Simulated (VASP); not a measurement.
# K2Au2F7 (a cell with a defect) in VASP: notebook

Runs on K2Au2F7 (a cell with a defect). Level: PBE. Tasks: single point.

Program: VASP 6.6.1. These are calculated values, not measurements. Logs are shortened: lines on timing, memory, paths and dates and some standing lists are left out, and cuts for length are marked.

### Step 1. The crystal as given

The cell holds a defect, 11 atoms: a = 5.943 Å, b = 5.943 Å, c = 7.038 Å, α = 65.02°, β = 65.02°, γ = 90.00°.

### Step 2. Single point, PBE

The input, INCAR:

```
SYSTEM = K2Au2F7
  PREC = Accurate
  ENCUT = 520
  EDIFF = 1E-6
  ISMEAR = 0
  SIGMA = 0.1
  LREAL = .False.
  LASPH = .True.
  NELM = 100
  ALGO = Fast
  ISIF = 2
  LWAVE = .False.
  LCHARG = .True.
  GGA = PE
  LELF = .True.
  LVHAR = .True.
  NBANDS = 56
```

The input, KPOINTS:

```
Automatic mesh
0
Gamma
  3 3 3
  0 0 0
```

The input, POSCAR:

```
K2Au2F7
1.0
    0.0000000000      5.9434410000      0.0000002600
    5.9434410000      0.0000000000      0.0000002600
    2.9717207500      2.9717207500     -5.6457727400
F K Au
7 2 2
Direct
    0.2810669420      0.4416389069      0.7723559535
    0.4036622611      0.9051449880      0.8083145657
    0.9402798032      0.7826113751      0.7721955255
    0.7110930699      0.5553876460      0.2366263027
   -0.0738216431      0.4276977629      0.5770476854
    0.0536348896      0.2126732312      0.2367844281
    0.5988773172      0.1004268405      0.1919039663
    0.2763079334      0.2209226776      0.5030560492
    0.7193613802      0.7777933558      0.5030583979
    0.5192594837      0.0207770389     -0.0186023888
   -0.0042250797      0.4973357165      0.0045180933
```

Potentials or basis: VASP PAW PBE potentials, release 64 (F, K_sv, Au).

Launch:

```sh
cat potpaw_PBE.64/F/POTCAR potpaw_PBE.64/K_sv/POTCAR potpaw_PBE.64/Au/POTCAR > POTCAR
mpirun -np 1 vasp_std > vasp.out
```

OUTCAR:

```text
SYSTEM = K2Au2F7
   PREC = Accurate
   ENCUT = 520
   EDIFF = 1E-6
   ISMEAR = 0
   LREAL = .False.
   LASPH = .True.
   NELM = 100
   ISIF = 2
   GGA = PE

 ion  position               nearest neighbor table
   1  0.281  0.442  0.772-  11 1.94   9 2.65   8 2.73
   2  0.404  0.905  0.808-  10 1.96   9 2.58   8 2.58
   3  0.940  0.783  0.772-  11 1.94   8 2.65   9 2.73
   4  0.711  0.555  0.237-  11 1.95   8 2.63   9 2.73
   5  0.926  0.428  0.577-   9 2.40   8 2.40
   6  0.054  0.213  0.237-  11 1.95   9 2.63   8 2.73
   7  0.599  0.100  0.192-  10 1.96   8 2.60   9 2.60
   8  0.276  0.221  0.503-   5 2.40   2 2.58   7 2.60   4 2.63   3 2.65   6 2.73   1 2.73   9 3.72

   9  0.719  0.778  0.503-   5 2.40   2 2.58   7 2.60   6 2.63   1 2.65   4 2.73   3 2.73   8 3.72

  10  0.519  0.021  0.981-   7 1.96   2 1.96
  11  0.996  0.497  0.005-   3 1.94   1 1.94   6 1.95   4 1.95

  LATTYP: Found a body centered tetragonal cell.
 ALAT       =     5.9434410000
 C/A-ratio  =     1.8998331101

  Lattice vectors:

 A1 = (  -2.9717207500,   2.9717202500,   5.6457730000)
 A2 = (   2.9717202500,  -2.9717207500,   5.6457730000)
 A3 = (   2.9717207500,   2.9717207500,  -5.6457727400)

Analysis of symmetry for initial positions (statically):
=====================================================================
 Subroutine PRICEL returns:
 Original cell was already a primitive cell.

 Routine SETGRP: Setting up the symmetry group for a
 body centered tetragonal supercell.

 Subroutine GETGRP returns: Found  1 space group operations
 (whereof  1 operations were pure point group operations)
 out of a pool of 16 trial point group operations.

The static configuration has the point symmetry C_1 .

Analysis of symmetry for dynamics (positions and initial velocities):
=====================================================================
 Subroutine PRICEL returns:
 Original cell was already a primitive cell.

 Routine SETGRP: Setting up the symmetry group for a
 body centered tetragonal supercell.

 Subroutine GETGRP returns: Found  1 space group operations
 (whereof  1 operations were pure point group operations)
 out of a pool of 16 trial point group operations.

The dynamic configuration has the point symmetry C_1 .

 Subroutine INISYM returns: Found  1 space group operations
 (whereof  1 operations are pure point group operations),
 and found     1 'primitive' translations

----------------------------------------------------------------------------------------

                                     Primitive cell

  volume of cell :     199.4341

  direct lattice vectors                    reciprocal lattice vectors
     0.000000000  5.943441000  0.000000260    -0.000000004  0.168252697  0.088561839
     5.943441000  0.000000000  0.000000260     0.168252697 -0.000000004  0.088561839
     2.971720750  2.971720750 -5.645772740     0.000000008  0.000000008 -0.177123664

  length of vectors
     5.943441000  5.943441000  7.038252501     0.190137238  0.190137238  0.177123664

  position of ions in fractional coordinates (direct lattice)
     0.281066942  0.441638907  0.772355953
     0.403662261  0.905144988  0.808314566
     0.940279803  0.782611375  0.772195526
     0.711093070  0.555387646  0.236626303
     0.926178357  0.427697763  0.577047685
     0.053634890  0.212673231  0.236784428
     0.598877317  0.100426840  0.191903966
     0.276307933  0.220922678  0.503056049
     0.719361380  0.777793356  0.503058398
     0.519259484  0.020777039  0.981397611
     0.995774920  0.497335716  0.004518093

  ion indices of the primitive-cell ions
   primitive index   ion index
                 1           1
                 2           2
                 3           3
                 4           4
                 5           5
                 6           6
                 7           7
                 8           8
                 9           9
                10          10
                11          11

----------------------------------------------------------------------------------------

 KPOINTS: Automatic mesh

Automatic generation of k-mesh.
 Grid dimensions read from file:
 generate k-points for:    3    3    3

 Generating k-lattice:

  Cartesian coordinates                     Fractional coordinates (reciprocal lattice)
    -0.000000001  0.056084232  0.029520613     0.333333333  0.000000000  0.000000000
     0.056084232 -0.000000001  0.029520613     0.000000000  0.333333333  0.000000000
     0.000000003  0.000000003 -0.059041221     0.000000000  0.000000000  0.333333333

  Length of vectors
     0.063379079  0.063379079  0.059041221

  Shift w.r.t. Gamma in fractional coordinates (k-lattice)
     0.000000000  0.000000000  0.000000000

 Subroutine IBZKPT returns following result:
 ===========================================

 Found     14 irreducible k-points:

 Following reciprocal coordinates:
            Coordinates               Weight
  0.000000  0.000000  0.000000      1.000000
  0.333333  0.000000  0.000000      2.000000
 -0.000000 -0.333333 -0.333333      2.000000
 -0.333333 -0.000000 -0.333333      2.000000
  0.000000  0.333333  0.000000      2.000000
  0.333333  0.333333  0.000000      2.000000
  0.333333 -0.333333 -0.333333      2.000000
 -0.333333 -0.333333  0.333333      2.000000
 -0.333333  0.333333 -0.333333      2.000000
 -0.333333  0.333333  0.000000      2.000000
  0.333333  0.333333  0.333333      2.000000
  0.000000  0.000000  0.333333      2.000000
 -0.333333  0.000000  0.333333      2.000000
 -0.000000  0.333333 -0.333333      2.000000
   k-points           NKPTS =     14   k-points in BZ     NKDIM =     14   number of bands    NBANDS=     56
   number of dos      NEDOS =    301   number of ions     NIONS =     11
   total plane-waves  NPLWV = 124416
   dimension x,y,z NGX =    48 NGY =   48 NGZ =   54
   dimension x,y,z NGXF=    96 NGYF=   96 NGZF=  108
   ions per type =               7   2   2
   NGX,Y,Z   is equivalent  to a cutoff of  13.43, 13.43, 12.75 a.u.
   NGXF,Y,Z  is equivalent  to a cutoff of  26.85, 26.85, 25.51 a.u.
 SYSTEM =  K2Au2F7
   PREC   = accura    normal or accurate (medium, high low for compatibility)
   ISTART =      0    job   : 0-new  1-cont  2-samecut
   ICHARG =      2    charge: 1-file 2-atom 10-const
   ISPIN  =      1    spin polarized calculation?
   LNONCOLLINEAR =      F non collinear calculations
   LSORBIT =      F    spin-orbit coupling
   LASPH  =      T    aspherical Exc in radial PAW
   ENCUT  =  520.0 eV  38.22 Ry    6.18 a.u.  11.05 11.05 13.09*2*pi/ulx,y,z
   NELM   =    100;   NELMIN=  2; NELMDL= -5     # of ELM steps
   EDIFF  = 0.1E-05   stopping-criterion for ELM
   LREAL  =      F    real-space projection
   EDIFFG = 0.1E-04   stopping-criterion for IOM
   NSW    =      0    number of steps for IOM
   IBRION =     -1    ionic relax: 0-MD 1-quasi-New 2-CG
   NFREE  =      0    steps in history (QN), initial steepest desc. (CG)
   ISIF   =      2    stress and relaxation
   ISYM   =      2    0-nonsym 1-usesym 2-fastsym
   POTIM  = 0.5000    time-step for ionic-motion
   TEBEG  =    0.0;   TEEND  =   0.0 temperature during run
   PSTRESS=    0.0 pullay stress
   NELECT =      89.0000    total number of electrons
   NUPDOWN=      -1.0000    fix difference up-down
   EMIN   =  10.00;   EMAX   =-10.00  energy-range for DOS
   EFERMI =   0.00;   METHOD = LEGACY
   ISMEAR =     0;   SIGMA  =   0.10  broadening in eV -4-tet -1-fermi 0-gaus
   EFERMI_NEDOS =   21; number of points for ismear=-14 and -15
   IALGO  =     68    algorithm
   IMIX   =      4    mixing-type and parameters
     AMIX     =   0.40;   BMIX     =  1.00
     AMIX_MAG =   1.60;   BMIX_MAG =  1.00
  volume/ion in A,a.u.               =      18.13       122.35
  Fermi-wavevector in a.u.,A,eV,Ry     =   1.251042  2.364126 21.294545  1.565105
  Thomas-Fermi vector in A             =   2.385008
   LORBIT       =      0    0 simple, 1 ext, 2 COOP (PROOUT), +10 PAW based schemes
   GGA     = PE    functional components
   LHFCALC =     F    Hartree Fock is set to
   AEXX    =    0.0000 exact exchange contribution
   IVDW    =     0    specifies the selected vdW correction
   LEPSILON=     F    determine dielectric tensor
   LRPA    =     F    only Hartree local field effects (RPA)
 non-spin polarized calculation
 RMM-DIIS sequential band-by-band and
 Gauss-broadening in eV      SIGMA  =   0.10
  energy-cutoff  :      520.00
  volume of cell :      199.43
 maximum number of plane-waves:      5387
 NGX is ok and might be reduce to    48
   NGX = 23   NGY = 23   NGZ = 27

 number of electron      89.0000012 magnetization

 Free energy of the ion-electron system (eV)
  ---------------------------------------------------
  ext. energy  EPLUGINS =         0.00000000
  ---------------------------------------------------
  free energy    TOTEN  =       -38.83362346 eV

  energy without entropy =      -38.79029303  energy(sigma->0) =      -38.81195824

 E-fermi :  -1.1856     XC(G=0):  -8.5232

 val. band max:       -1.1890535054   @ k =  -0.3333  -0.3333   0.3333
 cond. band min:      -1.1822863349   @ k =   0.0000   0.3333   0.0000
 fundamental gap:      0.0067671705
 Fermi energy:        -1.1855592240

 k-point     1 :       0.0000    0.0000    0.0000
  band No.  band energies     occupation
      1     -27.6314      2.00000
      2     -27.5834      2.00000
      3     -23.3306      2.00000
      4     -23.0981      2.00000
      5     -22.9511      2.00000
      6     -22.9151      2.00000
[... 48 lines left out ...]
     55       9.3055      0.00000
     56       9.6960      0.00000

 k-point     2 :       0.3333    0.0000    0.0000
  band No.  band energies     occupation
      1     -27.6207      2.00000
      2     -27.5935      2.00000
      3     -23.3353      2.00000
      4     -23.0834      2.00000
      5     -22.9675      2.00000
      6     -22.9262      2.00000
[... 48 lines left out ...]
     55       9.4308      0.00000
     56       9.7023      0.00000

 k-point     3 :      -0.0000   -0.3333   -0.3333
  band No.  band energies     occupation
      1     -27.6207      2.00000
      2     -27.5934      2.00000
      3     -23.3305      2.00000
      4     -23.0864      2.00000
      5     -22.9714      2.00000
      6     -22.9322      2.00000
[... 582 lines left out ...]
 k-point    13 :      -0.3333    0.0000    0.3333
  band No.  band energies     occupation
      1     -27.6202      2.00000
      2     -27.5936      2.00000
      3     -23.3369      2.00000
      4     -23.0740      2.00000
      5     -22.9811      2.00000
      6     -22.9258      2.00000
[... 48 lines left out ...]
     55       9.3004      0.00000
     56       9.4991      0.00000

 k-point    14 :      -0.0000    0.3333   -0.3333
  band No.  band energies     occupation
      1     -27.6202      2.00000
      2     -27.5936      2.00000
      3     -23.3369      2.00000
      4     -23.0740      2.00000
      5     -22.9810      2.00000
      6     -22.9259      2.00000
[... 48 lines left out ...]
     55       9.3193      0.00000
     56       9.5641      0.00000

------------------------ aborting loop because EDIFF is reached ----------------------------------------

  FORCE on cell =-STRESS in cart. coord.  units (eV):
  Direction    XX          YY          ZZ          XY          YZ          ZX
  --------------------------------------------------------------------------------------
  -------------------------------------------------------------------------------------
  Total        4.1943398      4.1908346      3.0588717      0.2673632     -1.1891838     -1.1888326
  in kB       33.6957300     33.6675708     24.5738115      2.1478941     -9.5534500     -9.5506286
  external PRESSURE =      30.6457041 kB  Pullay stress =       0.0000000 kB

 VOLUME and BASIS-vectors are now :
 -----------------------------------------------------------------------------
  energy-cutoff  :      520.00
  volume of cell :      199.43
      direct lattice vectors                 reciprocal lattice vectors
     0.000000000  5.943441000  0.000000260    -0.000000004  0.168252697  0.088561839
     5.943441000  0.000000000  0.000000260     0.168252697 -0.000000004  0.088561839
     2.971720750  2.971720750 -5.645772740     0.000000008  0.000000008 -0.177123664

 POSITION                                       TOTAL-FORCE (eV/Angst)
 -----------------------------------------------------------------------------------
      4.92008      3.96573     -4.36055        -0.084525      0.102213      0.167793
      7.78176      4.80123     -4.56356        -0.040027     -0.040278      0.158183
      6.94615      7.88325     -4.35964         0.102359     -0.085066      0.168302
      4.00410      4.92953     -1.33594         0.106843     -0.059615     -0.070608
      4.25682      7.21951     -3.25788        -0.343678     -0.343555     -0.685924
      1.96767      1.02243     -1.33683        -0.059480      0.107086     -0.070860
      1.16717      4.12968     -1.08345         0.143694      0.143703     -0.032517
      2.80798      3.13716     -2.84014         0.056763     -0.008530      0.050555
      6.11772      5.77043     -2.84015        -0.008417      0.056745      0.050694
      3.03993      6.00263     -5.54075         0.116780      0.116886      0.276525
      2.96931      5.93176     -0.02551         0.009686      0.010410     -0.012143
 -----------------------------------------------------------------------------------
    total drift:                               -0.001143     -0.000335     -0.002042

  FREE ENERGIE OF THE ION-ELECTRON SYSTEM (eV)
  ---------------------------------------------------
  free  energy   TOTEN  =       -38.8336234588 eV

  energy  without entropy=      -38.7902930276  energy(sigma->0) =      -38.81195824
```

Wall time 3.6 min (1 thread of Intel Xeon Platinum 8488C (Sapphire Rapids), shared host); peak memory 0.42 GiB.

What came out:

```
Free energy            : -38.8336 eV
Pressure               : 3.1 GPa
Largest force          : 0.841 eV/Å
Band gap on the k mesh : none (metal or under the smearing width)
```

Forces in eV/Å, atoms in the order of the input:
```
F   -0.085  0.102  0.168
F   -0.040 -0.040  0.158
F    0.102 -0.085  0.168
F    0.107 -0.060 -0.071
F   -0.344 -0.344 -0.686
F   -0.059  0.107 -0.071
F    0.144  0.144 -0.033
K    0.057 -0.009  0.051
K   -0.008  0.057  0.051
Au   0.117  0.117  0.277
Au   0.010  0.010 -0.012
```

Stress tensor (GPa, compression positive):
```
 3.37  0.21 -0.96
 0.21  3.37 -0.96
-0.96 -0.96  2.46
```

Caveat: the k mesh is coarse (spacing up to 0.40 Å⁻¹), so the values aren't converged; an odd number of electrons without spin polarisation forces a metal; a magnetic or distorted state may lie lower.

[end of part 1 of 2]
